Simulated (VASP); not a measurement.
# Ca3P2 (Pm-3m) in VASP: further runs

Ca3P2 is run at these levels: PBEsol; tasks: single point, relaxation of cell and atoms.

Program: VASP 6.6.1. These are calculated values, not measurements. Logs are shortened: lines on timing, memory, paths and dates and some standing lists are left out, and cuts for length are marked.

## (1) The cell of the first run

It takes space group Pm-3m (No. 221, cubic). Conventional cell: a = 4.533 Å, b = 4.533 Å, c = 4.533 Å, α = 90.00°, β = 90.00°, γ = 90.00°. Ca (site symmetry 4/mmm) has 2 P at 2.27 Å within 3.0 Å. P (site symmetry m-3m) has 12 Ca at 3.21 Å and 8 P at 3.93 Å within 4.2 Å. P (site symmetry m-3m) has 6 Ca at 2.27 Å within 3.0 Å.

## (2) Single point, PBEsol

Input file INCAR:

```
PREC = Accurate
ENCUT = 500
EDIFF = 1E-6
ISMEAR = 0
SIGMA = 0.01
LREAL = F
LASPH = T
NELM = 120
ALGO = Normal
ISIF = 2
LWAVE = F
LCHARG = T
GGA = PS
LELF = T
LVHAR = T
NBANDS = 28
GGA_COMPAT = F
```

Input file KPOINTS:

```
Automatic mesh
0
Gamma
  4 4 4
```

Input file POSCAR:

```
Ca3P2
1.0
    4.5334125000      0.0000000000      0.0000000000
    0.0000000000      4.5334125000      0.0000000000
    0.0000000000      0.0000000000      4.5334125000
Ca P
3 2
Direct
    0.0000000000      0.5000000000      0.5000000000
    0.5000000000      0.0000000000      0.5000000000
    0.5000000000      0.5000000000      0.0000000000
    0.0000000000      0.0000000000      0.0000000000
    0.5000000000      0.5000000000      0.5000000000
```

Potentials or basis: VASP PAW PBE potentials, release 64 (Ca_sv, P).

Run with:

```console
> cat potpaw_PBE.64/Ca_sv/POTCAR potpaw_PBE.64/P/POTCAR > POTCAR
> mpirun -np 1 vasp_std > vasp.out
```

OUTCAR:

```text
PREC = Accurate
   ENCUT = 500
   EDIFF = 1E-6
   ISMEAR = 0
   LREAL = F
   LASPH = T
   NELM = 120
   ISIF = 2
   GGA = PS

 ion  position               nearest neighbor table
   1  0.000  0.500  0.500-   5 2.27   5 2.27
   2  0.500  0.000  0.500-   5 2.27   5 2.27
   3  0.500  0.500  0.000-   5 2.27   5 2.27
   4  0.000  0.000  0.000-
   5  0.500  0.500  0.500-   1 2.27   2 2.27   3 2.27   3 2.27   2 2.27   1 2.27

  LATTYP: Found a simple cubic cell.
 ALAT       =     4.5334125000

  Lattice vectors:

 A1 = (   4.5334125000,   0.0000000000,   0.0000000000)
 A2 = (   0.0000000000,   4.5334125000,   0.0000000000)
 A3 = (   0.0000000000,   0.0000000000,   4.5334125000)

Analysis of symmetry for initial positions (statically):
=====================================================================
 Subroutine PRICEL returns:
 Original cell was already a primitive cell.

 Routine SETGRP: Setting up the symmetry group for a
 simple cubic supercell.

 Subroutine GETGRP returns: Found 48 space group operations
 (whereof 48 operations were pure point group operations)
 out of a pool of 48 trial point group operations.

The static configuration has the point symmetry O_h .

Analysis of symmetry for dynamics (positions and initial velocities):
=====================================================================
 Subroutine PRICEL returns:
 Original cell was already a primitive cell.

 Routine SETGRP: Setting up the symmetry group for a
 simple cubic supercell.

 Subroutine GETGRP returns: Found 48 space group operations
 (whereof 48 operations were pure point group operations)
 out of a pool of 48 trial point group operations.

The dynamic configuration has the point symmetry O_h .

 Subroutine INISYM returns: Found 48 space group operations
 (whereof 48 operations are pure point group operations),
 and found     1 'primitive' translations

----------------------------------------------------------------------------------------

                                     Primitive cell

  volume of cell :      93.1699

  direct lattice vectors                    reciprocal lattice vectors
     4.533412500  0.000000000  0.000000000     0.220584383  0.000000000  0.000000000
     0.000000000  4.533412500  0.000000000     0.000000000  0.220584383  0.000000000
     0.000000000  0.000000000  4.533412500     0.000000000  0.000000000  0.220584383

  length of vectors
     4.533412500  4.533412500  4.533412500     0.220584383  0.220584383  0.220584383

  position of ions in fractional coordinates (direct lattice)
     0.000000000  0.500000000  0.500000000
     0.500000000  0.000000000  0.500000000
     0.500000000  0.500000000  0.000000000
     0.000000000  0.000000000  0.000000000
     0.500000000  0.500000000  0.500000000

  ion indices of the primitive-cell ions
   primitive index   ion index
                 1           1
                 2           2
                 3           3
                 4           4
                 5           5

----------------------------------------------------------------------------------------

 KPOINTS: Automatic mesh

Automatic generation of k-mesh.
 Grid dimensions read from file:
 generate k-points for:    4    4    4

 Generating k-lattice:

  Cartesian coordinates                     Fractional coordinates (reciprocal lattice)
     0.055146096  0.000000000  0.000000000     0.250000000  0.000000000  0.000000000
     0.000000000  0.055146096  0.000000000     0.000000000  0.250000000  0.000000000
     0.000000000  0.000000000  0.055146096     0.000000000  0.000000000  0.250000000

  Length of vectors
     0.055146096  0.055146096  0.055146096

  Shift w.r.t. Gamma in fractional coordinates (k-lattice)
     0.000000000  0.000000000  0.000000000

 Subroutine IBZKPT returns following result:
 ===========================================

 Found     10 irreducible k-points:

 Following reciprocal coordinates:
            Coordinates               Weight
  0.000000  0.000000  0.000000      1.000000
  0.250000  0.000000  0.000000      6.000000
  0.500000  0.000000  0.000000      3.000000
  0.250000  0.250000  0.000000     12.000000
  0.500000  0.250000  0.000000     12.000000
  0.500000  0.500000  0.000000      3.000000
  0.250000  0.250000  0.250000      8.000000
  0.500000  0.250000  0.250000     12.000000
  0.500000  0.500000  0.250000      6.000000
  0.500000  0.500000  0.500000      1.000000
   k-points           NKPTS =     10   k-points in BZ     NKDIM =     10   number of bands    NBANDS=     28
   number of dos      NEDOS =    301   number of ions     NIONS =      5
   total plane-waves  NPLWV =  46656
   dimension x,y,z NGX =    36 NGY =   36 NGZ =   36
   dimension x,y,z NGXF=    72 NGYF=   72 NGZF=   72
   ions per type =               3   2
   NGX,Y,Z   is equivalent  to a cutoff of  13.20, 13.20, 13.20 a.u.
   NGXF,Y,Z  is equivalent  to a cutoff of  26.40, 26.40, 26.40 a.u.
 SYSTEM =  unknown system
   PREC   = accura    normal or accurate (medium, high low for compatibility)
   ISTART =      0    job   : 0-new  1-cont  2-samecut
   ICHARG =      2    charge: 1-file 2-atom 10-const
   ISPIN  =      1    spin polarized calculation?
   LNONCOLLINEAR =      F non collinear calculations
   LSORBIT =      F    spin-orbit coupling
   LASPH  =      T    aspherical Exc in radial PAW
   ENCUT  =  500.0 eV  36.75 Ry    6.06 a.u.   8.27  8.27  8.27*2*pi/ulx,y,z
   NELM   =    120;   NELMIN=  2; NELMDL= -5     # of ELM steps
   EDIFF  = 0.1E-05   stopping-criterion for ELM
   LREAL  =      F    real-space projection
   EDIFFG = 0.1E-04   stopping-criterion for IOM
   NSW    =      0    number of steps for IOM
   IBRION =     -1    ionic relax: 0-MD 1-quasi-New 2-CG
   NFREE  =      0    steps in history (QN), initial steepest desc. (CG)
   ISIF   =      2    stress and relaxation
   ISYM   =      2    0-nonsym 1-usesym 2-fastsym
   POTIM  = 0.5000    time-step for ionic-motion
   TEBEG  =    0.0;   TEEND  =   0.0 temperature during run
   PSTRESS=    0.0 pullay stress
   NELECT =      40.0000    total number of electrons
   NUPDOWN=      -1.0000    fix difference up-down
   EMIN   =  10.00;   EMAX   =-10.00  energy-range for DOS
   EFERMI =   0.00;   METHOD = LEGACY
   ISMEAR =     0;   SIGMA  =   0.01  broadening in eV -4-tet -1-fermi 0-gaus
   EFERMI_NEDOS =   21; number of points for ismear=-14 and -15
   IALGO  =     38    algorithm
   IMIX   =      4    mixing-type and parameters
     AMIX     =   0.40;   BMIX     =  1.00
     AMIX_MAG =   1.60;   BMIX_MAG =  1.00
  volume/ion in A,a.u.               =      18.63       125.75
  Fermi-wavevector in a.u.,A,eV,Ry     =   1.235007  2.333826 20.752198  1.525243
  Thomas-Fermi vector in A             =   2.369674
   LORBIT       =      0    0 simple, 1 ext, 2 COOP (PROOUT), +10 PAW based schemes
   GGA     = PS    functional components
   LHFCALC =     F    Hartree Fock is set to
   AEXX    =    0.0000 exact exchange contribution
   IVDW    =     0    specifies the selected vdW correction
   LEPSILON=     F    determine dielectric tensor
   LRPA    =     F    only Hartree local field effects (RPA)
 non-spin polarized calculation
 Gauss-broadening in eV      SIGMA  =   0.01
  energy-cutoff  :      500.00
  volume of cell :       93.17
 maximum number of plane-waves:      2392
 NGX is ok and might be reduce to    36
   NGX = 17   NGY = 17   NGZ = 17

 number of electron      39.9999987 magnetization

 Free energy of the ion-electron system (eV)
  ---------------------------------------------------
  ext. energy  EPLUGINS =         0.00000000
  ---------------------------------------------------
  free energy    TOTEN  =       -16.86805999 eV

  energy without entropy =      -16.86805999  energy(sigma->0) =      -16.86805999

 E-fermi :   6.0283     XC(G=0): -10.4550

 val. band max:        5.9055866254   @ k =   0.0000   0.0000   0.0000
 cond. band min:       6.1025793321   @ k =   0.2500   0.0000   0.0000
 fundamental gap:      0.1969927067
 Fermi energy:         6.0283298118

 k-point     1 :       0.0000    0.0000    0.0000
  band No.  band energies     occupation
      1     -33.9476      2.00000
      2     -33.7263      2.00000
      3     -33.7263      2.00000
      4     -15.7495      2.00000
      5     -15.7495      2.00000
      6     -15.7495      2.00000
[... 20 lines left out ...]
     27      10.1047      0.00000
     28      10.1048      0.00000

 k-point     2 :       0.2500    0.0000    0.0000
  band No.  band energies     occupation
      1     -33.9192      2.00000
      2     -33.7535      2.00000
      3     -33.7259      2.00000
      4     -15.7107      2.00000
      5     -15.6989      2.00000
      6     -15.6989      2.00000
[... 20 lines left out ...]
     27       9.7978      0.00000
     28      10.1510      0.00000

 k-point     3 :       0.5000    0.0000    0.0000
  band No.  band energies     occupation
      1     -33.8742      2.00000
      2     -33.7974      2.00000
      3     -33.7256      2.00000
      4     -15.6508      2.00000
      5     -15.6393      2.00000
      6     -15.6393      2.00000
[... 20 lines left out ...]
     27       9.2394      0.00000
     28      10.1989      0.00000

 k-point     4 :       0.2500    0.2500    0.0000
  band No.  band energies     occupation
      1     -33.8938      2.00000
      2     -33.7615      2.00000
      3     -33.7415      2.00000
      4     -15.9277      2.00000
      5     -15.6463      2.00000
      6     -15.4394      2.00000
[... 144 lines left out ...]
     27       9.9954      0.00000
     28      10.2581      0.00000

 k-point     9 :       0.5000    0.5000    0.2500
  band No.  band energies     occupation
      1     -33.7976      2.00000
      2     -33.7959      2.00000
      3     -33.7959      2.00000
      4     -16.4587      2.00000
      5     -15.3425      2.00000
      6     -15.2422      2.00000
[... 20 lines left out ...]
     27       9.6985      0.00000
     28      10.5581      0.00000

 k-point    10 :       0.5000    0.5000    0.5000
  band No.  band energies     occupation
      1     -33.7954      2.00000
      2     -33.7954      2.00000
      3     -33.7954      2.00000
      4     -16.6472      2.00000
      5     -15.3371      2.00000
      6     -15.3371      2.00000
[... 20 lines left out ...]
     27       9.3848      0.00000
     28      11.1762      0.00000

------------------------ aborting loop because EDIFF is reached ----------------------------------------

  FORCE on cell =-STRESS in cart. coord.  units (eV):
  Direction    XX          YY          ZZ          XY          YZ          ZX
  --------------------------------------------------------------------------------------
  -------------------------------------------------------------------------------------
  Total       23.5165573     23.5165573     23.5165573     -0.0000000      0.0000000      0.0000000
  in kB      404.3976408    404.3976408    404.3976408     -0.0000000      0.0000000      0.0000000
  external PRESSURE =     404.3976408 kB  Pullay stress =       0.0000000 kB

 VOLUME and BASIS-vectors are now :
 -----------------------------------------------------------------------------
  energy-cutoff  :      500.00
  volume of cell :       93.17
      direct lattice vectors                 reciprocal lattice vectors
     4.533412500  0.000000000  0.000000000     0.220584383  0.000000000  0.000000000
     0.000000000  4.533412500  0.000000000     0.000000000  0.220584383  0.000000000
     0.000000000  0.000000000  4.533412500     0.000000000  0.000000000  0.220584383

 POSITION                                       TOTAL-FORCE (eV/Angst)
 -----------------------------------------------------------------------------------
      0.00000      2.26671      2.26671         0.000000      0.000000      0.000000
      2.26671      0.00000      2.26671         0.000000      0.000000      0.000000
      2.26671      2.26671      0.00000         0.000000      0.000000      0.000000
      0.00000      0.00000      0.00000         0.000000      0.000000      0.000000
      2.26671      2.26671      2.26671         0.000000      0.000000      0.000000
 -----------------------------------------------------------------------------------
    total drift:                                0.000000      0.000000      0.000000

  FREE ENERGIE OF THE ION-ELECTRON SYSTEM (eV)
  ---------------------------------------------------
  free  energy   TOTEN  =       -16.8680599872 eV

  energy  without entropy=      -16.8680599872  energy(sigma->0) =      -16.86805999
```

It took 23 s on 1 thread of Intel Xeon 8481C, shared host; peak memory 0.2 GiB.

What came out:

```
Free energy            : -16.8681 eV
Pressure               : 40.4 GPa
Band gap on the k mesh : 0.20 eV (least direct gap 0.27 eV)
```

Levels at points of the mesh, in eV from the valence-band top:
| k point | band 18 | band 19 | band 20 | band 21 | band 22 | band 23 |
| --- | --- | --- | --- | --- | --- | --- |
| (0.00, 0.00, 0.00) | 0.00 | 0.00 | 0.00 | 0.27 | 0.27 | 0.52 |
| (0.50, 0.00, 0.00) | -1.84 | -1.18 | -1.18 | 0.44 | 1.56 | 2.51 |
| (0.50, 0.50, 0.00) | -2.18 | -1.97 | -1.78 | 1.73 | 1.73 | 2.81 |
| (0.50, 0.50, 0.50) | -2.22 | -2.22 | -2.22 | 2.35 | 2.35 | 2.35 |

Caveat: the cell stands under pressure; semilocal functionals underestimate gaps, and a narrow one can read as zero; the PAW data sets were made with another functional, which shifts forces and pressure a little.

[end of part 1 of 2]
